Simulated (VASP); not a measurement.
# CsGeBr3 (Pm-3m) in VASP: a series of runs

The runs below take CsGeBr3 through single point, with PBEsol.

Program: VASP 6.6.1. These are calculated values, not measurements. Logs are shortened: lines on timing, memory, paths and dates and some standing lists are left out, and cuts for length are marked.

### Step 1. The cell of the first run

Symmetry: Pm-3m, No. 221, cubic system. The conventional cell has a = 5.382 Å, b = 5.382 Å, c = 5.382 Å, α = 90.00°, β = 90.00°, γ = 90.00°. Cs (site symmetry m-3m) has 12 Br at 3.81 Å and 8 Ge at 4.66 Å within 5.0 Å. Within 3.5 Å of Ge (site symmetry m-3m) lie 6 Br at 2.69 Å. Br (site symmetry 4/mmm) has 2 Ge at 2.69 Å within 3.5 Å.

### Step 2. Single point, PBEsol

INCAR reads:

```
SYSTEM = CsGeBr3
PREC = Accurate
ENCUT = 500
EDIFF = 1E-6
ISMEAR = 0
SIGMA = 0.01
LREAL = .FALSE.
LASPH = .TRUE.
NELM = 120
ALGO = Normal
ISIF = 2
LWAVE = .FALSE.
LCHARG = .FALSE.
GGA = PS
NBANDS = 30
GGA_COMPAT = .FALSE.
```

KPOINTS reads:

```
Automatic mesh
0
G
  3 3 3
  0 0 0
```

POSCAR reads:

```
CsGeBr3
1.0
    5.3816520120      0.0000000000      0.0000000000
    0.0000000000      5.3816520120      0.0000000000
    0.0000000000      0.0000000000      5.3816520120
Cs Ge Br
1 1 3
Direct
    0.0000000000      0.0000000000      0.0000000000
    0.5000000000      0.5000000000      0.5000000000
    0.5000000000      0.5000000000      0.0000000000
    0.5000000000      0.0000000000      0.5000000000
    0.0000000000      0.5000000000      0.5000000000
```

Potentials or basis: VASP PAW PBE potentials, release 64 (Cs_sv, Ge_d, Br).

Launch:

```bash
cat potpaw_PBE.64/Cs_sv/POTCAR potpaw_PBE.64/Ge_d/POTCAR potpaw_PBE.64/Br/POTCAR > POTCAR
mpirun -np 1 vasp_std > vasp.out
```

OUTCAR:

```text
SYSTEM = CsGeBr3
   PREC = Accurate
   ENCUT = 500
   EDIFF = 1E-6
   ISMEAR = 0
   LREAL = .FALSE.
   LASPH = .TRUE.
   NELM = 120
   ISIF = 2
   GGA = PS

 ion  position               nearest neighbor table
   1  0.000  0.000  0.000-
   2  0.500  0.500  0.500-   3 2.69   4 2.69   5 2.69   3 2.69   4 2.69   5 2.69
   3  0.500  0.500  0.000-   2 2.69   2 2.69
   4  0.500  0.000  0.500-   2 2.69   2 2.69
   5  0.000  0.500  0.500-   2 2.69   2 2.69

  LATTYP: Found a simple cubic cell.
 ALAT       =     5.3816520120

  Lattice vectors:

 A1 = (   5.3816520120,   0.0000000000,   0.0000000000)
 A2 = (   0.0000000000,   5.3816520120,   0.0000000000)
 A3 = (   0.0000000000,   0.0000000000,   5.3816520120)

Analysis of symmetry for initial positions (statically):
=====================================================================
 Subroutine PRICEL returns:
 Original cell was already a primitive cell.

 Routine SETGRP: Setting up the symmetry group for a
 simple cubic supercell.

 Subroutine GETGRP returns: Found 48 space group operations
 (whereof 48 operations were pure point group operations)
 out of a pool of 48 trial point group operations.

The static configuration has the point symmetry O_h .

Analysis of symmetry for dynamics (positions and initial velocities):
=====================================================================
 Subroutine PRICEL returns:
 Original cell was already a primitive cell.

 Routine SETGRP: Setting up the symmetry group for a
 simple cubic supercell.

 Subroutine GETGRP returns: Found 48 space group operations
 (whereof 48 operations were pure point group operations)
 out of a pool of 48 trial point group operations.

The dynamic configuration has the point symmetry O_h .

 Subroutine INISYM returns: Found 48 space group operations
 (whereof 48 operations are pure point group operations),
 and found     1 'primitive' translations

----------------------------------------------------------------------------------------

                                     Primitive cell

  volume of cell :     155.8644

  direct lattice vectors                    reciprocal lattice vectors
     5.381652012  0.000000000  0.000000000     0.185816548  0.000000000  0.000000000
     0.000000000  5.381652012  0.000000000     0.000000000  0.185816548  0.000000000
     0.000000000  0.000000000  5.381652012     0.000000000  0.000000000  0.185816548

  length of vectors
     5.381652012  5.381652012  5.381652012     0.185816548  0.185816548  0.185816548

  position of ions in fractional coordinates (direct lattice)
     0.000000000  0.000000000  0.000000000
     0.500000000  0.500000000  0.500000000
     0.500000000  0.500000000  0.000000000
     0.500000000  0.000000000  0.500000000
     0.000000000  0.500000000  0.500000000

  ion indices of the primitive-cell ions
   primitive index   ion index
                 1           1
                 2           2
                 3           3
                 4           4
                 5           5

----------------------------------------------------------------------------------------

 KPOINTS: Automatic mesh

Automatic generation of k-mesh.
 Grid dimensions read from file:
 generate k-points for:    3    3    3

 Generating k-lattice:

  Cartesian coordinates                     Fractional coordinates (reciprocal lattice)
     0.061938849  0.000000000  0.000000000     0.333333333  0.000000000  0.000000000
     0.000000000  0.061938849  0.000000000     0.000000000  0.333333333  0.000000000
     0.000000000  0.000000000  0.061938849     0.000000000  0.000000000  0.333333333

  Length of vectors
     0.061938849  0.061938849  0.061938849

  Shift w.r.t. Gamma in fractional coordinates (k-lattice)
     0.000000000  0.000000000  0.000000000

 Subroutine IBZKPT returns following result:
 ===========================================

 Found      4 irreducible k-points:

 Following reciprocal coordinates:
            Coordinates               Weight
  0.000000  0.000000  0.000000      1.000000
  0.333333  0.000000  0.000000      6.000000
  0.333333  0.333333  0.000000     12.000000
  0.333333  0.333333  0.333333      8.000000
   k-points           NKPTS =      4   k-points in BZ     NKDIM =      4   number of bands    NBANDS=     30
   number of dos      NEDOS =    301   number of ions     NIONS =      5
   total plane-waves  NPLWV =  64000
   dimension x,y,z NGX =    40 NGY =   40 NGZ =   40
   dimension x,y,z NGXF=    80 NGYF=   80 NGZF=   80
   ions per type =               1   1   3
   NGX,Y,Z   is equivalent  to a cutoff of  12.36, 12.36, 12.36 a.u.
   NGXF,Y,Z  is equivalent  to a cutoff of  24.71, 24.71, 24.71 a.u.
 SYSTEM =  CsGeBr3
   PREC   = accura    normal or accurate (medium, high low for compatibility)
   ISTART =      0    job   : 0-new  1-cont  2-samecut
   ICHARG =      2    charge: 1-file 2-atom 10-const
   ISPIN  =      1    spin polarized calculation?
   LNONCOLLINEAR =      F non collinear calculations
   LSORBIT =      F    spin-orbit coupling
   LASPH  =      T    aspherical Exc in radial PAW
   ENCUT  =  500.0 eV  36.75 Ry    6.06 a.u.   9.81  9.81  9.81*2*pi/ulx,y,z
   NELM   =    120;   NELMIN=  2; NELMDL= -5     # of ELM steps
   EDIFF  = 0.1E-05   stopping-criterion for ELM
   LREAL  =      F    real-space projection
   EDIFFG = 0.1E-04   stopping-criterion for IOM
   NSW    =      0    number of steps for IOM
   IBRION =     -1    ionic relax: 0-MD 1-quasi-New 2-CG
   NFREE  =      0    steps in history (QN), initial steepest desc. (CG)
   ISIF   =      2    stress and relaxation
   ISYM   =      2    0-nonsym 1-usesym 2-fastsym
   POTIM  = 0.5000    time-step for ionic-motion
   TEBEG  =    0.0;   TEEND  =   0.0 temperature during run
   PSTRESS=    0.0 pullay stress
   NELECT =      44.0000    total number of electrons
   NUPDOWN=      -1.0000    fix difference up-down
   EMIN   =  10.00;   EMAX   =-10.00  energy-range for DOS
   EFERMI =   0.00;   METHOD = LEGACY
   ISMEAR =     0;   SIGMA  =   0.01  broadening in eV -4-tet -1-fermi 0-gaus
   EFERMI_NEDOS =   21; number of points for ismear=-14 and -15
   IALGO  =     38    algorithm
   IMIX   =      4    mixing-type and parameters
     AMIX     =   0.40;   BMIX     =  1.00
     AMIX_MAG =   1.60;   BMIX_MAG =  1.00
  volume/ion in A,a.u.               =      31.17       210.36
  Fermi-wavevector in a.u.,A,eV,Ry     =   1.073932  2.029437 15.692006  1.153330
  Thomas-Fermi vector in A             =   2.209746
   LORBIT       =      0    0 simple, 1 ext, 2 COOP (PROOUT), +10 PAW based schemes
   GGA     = PS    functional components
   LHFCALC =     F    Hartree Fock is set to
   AEXX    =    0.0000 exact exchange contribution
   IVDW    =     0    specifies the selected vdW correction
   LEPSILON=     F    determine dielectric tensor
   LRPA    =     F    only Hartree local field effects (RPA)
 non-spin polarized calculation
 Gauss-broadening in eV      SIGMA  =   0.01
  energy-cutoff  :      500.00
  volume of cell :      155.86
 maximum number of plane-waves:      3972
 NGX is ok and might be reduce to    40
   NGX = 19   NGY = 19   NGZ = 19

 number of electron      43.9999954 magnetization

 Free energy of the ion-electron system (eV)
  ---------------------------------------------------
  ext. energy  EPLUGINS =         0.00000000
  ---------------------------------------------------
  free energy    TOTEN  =       -17.22826450 eV

  energy without entropy =      -17.22826450  energy(sigma->0) =      -17.22826450

 E-fermi :   1.0577     XC(G=0):  -8.8232

 val. band max:        0.9488594749   @ k =   0.3333   0.3333   0.3333
 cond. band min:       4.5425068815   @ k =   0.3333   0.3333   0.3333
 fundamental gap:      3.5936474066
 Fermi energy:         1.0576909044

 k-point     1 :       0.0000    0.0000    0.0000
  band No.  band energies     occupation
      1     -22.5685      2.00000
      2     -22.5685      2.00000
      3     -22.5493      2.00000
      4     -22.5493      2.00000
      5     -22.5493      2.00000
      6     -18.9248      2.00000
[... 22 lines left out ...]
     29       8.4723      0.00000
     30       8.4723      0.00000

 k-point     2 :       0.3333    0.0000    0.0000
  band No.  band energies     occupation
      1     -22.5685      2.00000
      2     -22.5669      2.00000
      3     -22.5494      2.00000
      4     -22.5494      2.00000
      5     -22.5493      2.00000
      6     -18.9201      2.00000
[... 22 lines left out ...]
     29       7.7256      0.00000
     30       8.4347      0.00000

 k-point     3 :       0.3333    0.3333    0.0000
  band No.  band energies     occupation
      1     -22.5677      2.00000
      2     -22.5661      2.00000
      3     -22.5495      2.00000
      4     -22.5494      2.00000
      5     -22.5494      2.00000
      6     -18.9161      2.00000
[... 22 lines left out ...]
     29       8.1795      0.00000
     30       8.4630      0.00000

 k-point     4 :       0.3333    0.3333    0.3333
  band No.  band energies     occupation
      1     -22.5661      2.00000
      2     -22.5661      2.00000
      3     -22.5495      2.00000
      4     -22.5495      2.00000
      5     -22.5495      2.00000
      6     -18.9130      2.00000
[... 22 lines left out ...]
     29       8.3564      0.00000
     30       8.7694      0.00000

------------------------ aborting loop because EDIFF is reached ----------------------------------------

  FORCE on cell =-STRESS in cart. coord.  units (eV):
  Direction    XX          YY          ZZ          XY          YZ          ZX
  --------------------------------------------------------------------------------------
  -------------------------------------------------------------------------------------
  Total        0.8666167      0.8666167      0.8666167      0.0000000     -0.0000000      0.0000000
  in kB        8.9082169      8.9082169      8.9082169      0.0000000     -0.0000000      0.0000000
  external PRESSURE =       8.9082169 kB  Pullay stress =       0.0000000 kB

 VOLUME and BASIS-vectors are now :
 -----------------------------------------------------------------------------
  energy-cutoff  :      500.00
  volume of cell :      155.86
      direct lattice vectors                 reciprocal lattice vectors
     5.381652012  0.000000000  0.000000000     0.185816548  0.000000000  0.000000000
     0.000000000  5.381652012  0.000000000     0.000000000  0.185816548  0.000000000
     0.000000000  0.000000000  5.381652012     0.000000000  0.000000000  0.185816548

 POSITION                                       TOTAL-FORCE (eV/Angst)
 -----------------------------------------------------------------------------------
      0.00000      0.00000      0.00000         0.000000      0.000000      0.000000
      2.69083      2.69083      2.69083         0.000000      0.000000      0.000000
      2.69083      2.69083      0.00000         0.000000      0.000000      0.000000
      2.69083      0.00000      2.69083         0.000000      0.000000      0.000000
      0.00000      2.69083      2.69083         0.000000      0.000000      0.000000
 -----------------------------------------------------------------------------------
    total drift:                               -0.000000      0.000000     -0.000000

  FREE ENERGIE OF THE ION-ELECTRON SYSTEM (eV)
  ---------------------------------------------------
  free  energy   TOTEN  =       -17.2282644998 eV

  energy  without entropy=      -17.2282644998  energy(sigma->0) =      -17.22826450
```

Run time: 10 s. Hardware: 1 thread of Intel Xeon 6975P-C (Granite Rapids), shared host; peak memory 0.24 GiB.

What came out:

- Free energy: -17.2283 eV
- Pressure: 0.9 GPa
- Band gap on the k mesh: 3.59 eV

Caveat: the PAW data sets were made with another functional, which shifts forces and pressure a little; spin-orbit coupling is left out, which moves the levels of the heavy elements; an odd mesh through Γ misses points on the zone boundary, where band edges can lie.

### Step 3. Single point, PBEsol

This run uses another cell than the first one, of 32.08 Å³/atom.

INCAR reads:

```
PREC = Accurate
ENCUT = 500
EDIFF = 1E-6
ISMEAR = 0
SIGMA = 0.01
LREAL = F
LASPH = T
NELM = 120
ALGO = Normal
ISIF = 2
LWAVE = F
LCHARG = F
GGA = PS
NBANDS = 30
GGA_COMPAT = F
```

KPOINTS reads:

```
Automatic mesh
0
Gamma
  3 3 3
```

POSCAR, as its differences from that of step 2:

```diff
@@ -2,5 +2,5 @@
 1.0
-    5.3816520120      0.0000000000      0.0000000000
-    0.0000000000      5.3816520120      0.0000000000
-    0.0000000000      0.0000000000      5.3816520120
+    5.4331542037      0.0000000000      0.0000000000
+    0.0000000000      5.4331542037      0.0000000000
+    0.0000000000      0.0000000000      5.4331542037
 Cs Ge Br
```

Potentials or basis: VASP PAW PBE potentials, release 64 (Cs_sv, Ge_d, Br).

Launch:

```bash
cat potpaw_PBE.64/Cs_sv/POTCAR potpaw_PBE.64/Ge_d/POTCAR potpaw_PBE.64/Br/POTCAR > POTCAR
mpirun -np 1 vasp_std > vasp.out
```

OUTCAR:

```text
PREC = Accurate
   ENCUT = 500
   EDIFF = 1E-6
   ISMEAR = 0
   LREAL = F
   LASPH = T
   NELM = 120
   ISIF = 2
   GGA = PS

 ion  position               nearest neighbor table
   1  0.000  0.000  0.000-
   2  0.500  0.500  0.500-   3 2.72   4 2.72   5 2.72   3 2.72   4 2.72   5 2.72
   3  0.500  0.500  0.000-   2 2.72   2 2.72
   4  0.500  0.000  0.500-   2 2.72   2 2.72
   5  0.000  0.500  0.500-   2 2.72   2 2.72
[... 312 lines left out ...]
  Direction    XX          YY          ZZ          XY          YZ          ZX
  --------------------------------------------------------------------------------------
  -------------------------------------------------------------------------------------
  Total        0.0357174      0.0357174      0.0357174     -0.0000000     -0.0000000      0.0000000
  in kB        0.3568075      0.3568075      0.3568075     -0.0000000     -0.0000000      0.0000000
  external PRESSURE =       0.3568075 kB  Pullay stress =       0.0000000 kB

 VOLUME and BASIS-vectors are now :
 -----------------------------------------------------------------------------
  energy-cutoff  :      500.00
  volume of cell :      160.38
      direct lattice vectors                 reciprocal lattice vectors
     5.433154204  0.000000000  0.000000000     0.184055148  0.000000000  0.000000000
     0.000000000  5.433154204  0.000000000     0.000000000  0.184055148  0.000000000
     0.000000000  0.000000000  5.433154204     0.000000000  0.000000000  0.184055148

 POSITION                                       TOTAL-FORCE (eV/Angst)
 -----------------------------------------------------------------------------------
      0.00000      0.00000      0.00000         0.000000      0.000000      0.000000
      2.71658      2.71658      2.71658         0.000000      0.000000      0.000000
      2.71658      2.71658      0.00000         0.000000      0.000000      0.000000
      2.71658      0.00000      2.71658         0.000000      0.000000      0.000000
      0.00000      2.71658      2.71658         0.000000      0.000000      0.000000
 -----------------------------------------------------------------------------------
    total drift:                               -0.000000      0.000000     -0.000000

  FREE ENERGIE OF THE ION-ELECTRON SYSTEM (eV)
  ---------------------------------------------------
  free  energy   TOTEN  =       -17.2427055229 eV

  energy  without entropy=      -17.2427055229  energy(sigma->0) =      -17.24270552
```

stdout:

```text
POSCAR found type information on POSCAR CsGeBr
 POSCAR found :  3 types and       5 ions
 scaLAPACK will be used
 -----------------------------------------------------------------------------
|                                                                             |
|                                                                             |
|     You enforced a specific xc type in the INCAR file but a different       |
|     I HOPE YOU KNOW WHAT YOU ARE DOING!                                     |
|                                                                             |
 -----------------------------------------------------------------------------

 LDA part: xc-table for (Slater+PW92), standard interpolation
 POSCAR, INCAR and KPOINTS ok, starting setup
 FFT: planning ... GRIDC
 FFT: planning ... GRID_SOFT
 FFT: planning ... GRID
 WAVECAR not read
 entering main loop
```

Wall time 10 s (1 thread of Intel Xeon 6975P-C (Granite Rapids), shared host); peak memory 0.24 GiB.

What came out:

| Property | Result |
| --- | --- |
| Free energy | -17.2427 eV |
| Pressure | 0.0 GPa |
| Band gap on the k mesh | 3.58 eV |

Caveat: the PAW data sets were made with another functional, which shifts forces and pressure a little; spin-orbit coupling is left out, which moves the levels of the heavy elements; an odd mesh through Γ misses points on the zone boundary, where band edges can lie.
